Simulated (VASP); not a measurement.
Wanted: the native input for a VASP 6.6.1 run.

| Property | Result |
| --- | --- |
| Task | single point |
| Functional | PBEsol |
| Potentials or basis | VASP PAW PBE potentials, release 64 (Sr_sv, As, Ru_pv) |
| Cutoff | 520 eV |
| k mesh | 9 × 9 × 9 |
| Occupations | fermi-dirac, width 0.1 eV |
| Spin | no spin polarisation |
| Dipole correction | no |
| Further INCAR settings | ALGO = Normal; EDIFF = 1e-06; NBANDS = 32 |

The structure of SrAs2Ru2 lies in POSCAR:

```
SrAs2Ru2
1.0
   -2.0874050000      2.0874050000      5.7004820000
    2.0874050000     -2.0874050000      5.7004820000
    2.0874050000      2.0874050000     -5.7004820000
Sr As Ru
1 2 2
Direct
    0.0000000000      0.0000000000      0.0000000000
    0.6432220000      0.6432220000      0.0000000000
    0.3567780000      0.3567780000      0.0000000000
    0.2500000000      0.7500000000      0.5000000000
    0.7500000000      0.2500000000      0.5000000000
```

One way to write it, as run:

INCAR

```
  ALGO = Normal
  EDIFF = 1E-6
  ENCUT = 520
  GGA = PS
  ISIF = 2
  ISMEAR = -1
  LASPH = True
  LCHARG = False
  LREAL = False
  LWAVE = False
  NBANDS = 32
  NELM = 80
  PREC = Accurate
  SIGMA = 0.1
```

KPOINTS

```
k-points
0
Gamma
  9 9 9
```

Potentials or basis: VASP PAW PBE potentials, release 64 (Sr_sv, As, Ru_pv).

Command:

```sh
$ cat potpaw_PBE.64/Sr_sv/POTCAR potpaw_PBE.64/As/POTCAR potpaw_PBE.64/Ru_pv/POTCAR > POTCAR
$ mpirun -np 1 vasp_std > vasp.out
```

Results of the run:

The pressure is -2.2 GPa and the largest force is 0.109 eV/Å. The band gap on the k mesh is zero (band 24 reaches 7.51 eV, above the bottom of band 25 at 6.37 eV).

Caveat: the PAW data sets were made with another functional, which shifts forces and pressure a little.

Run time: 4.1 min on 1 thread of Intel(R) Xeon(R) Platinum 8488C (Sapphire Rapids) (shared host), peak memory 0.48 GiB.
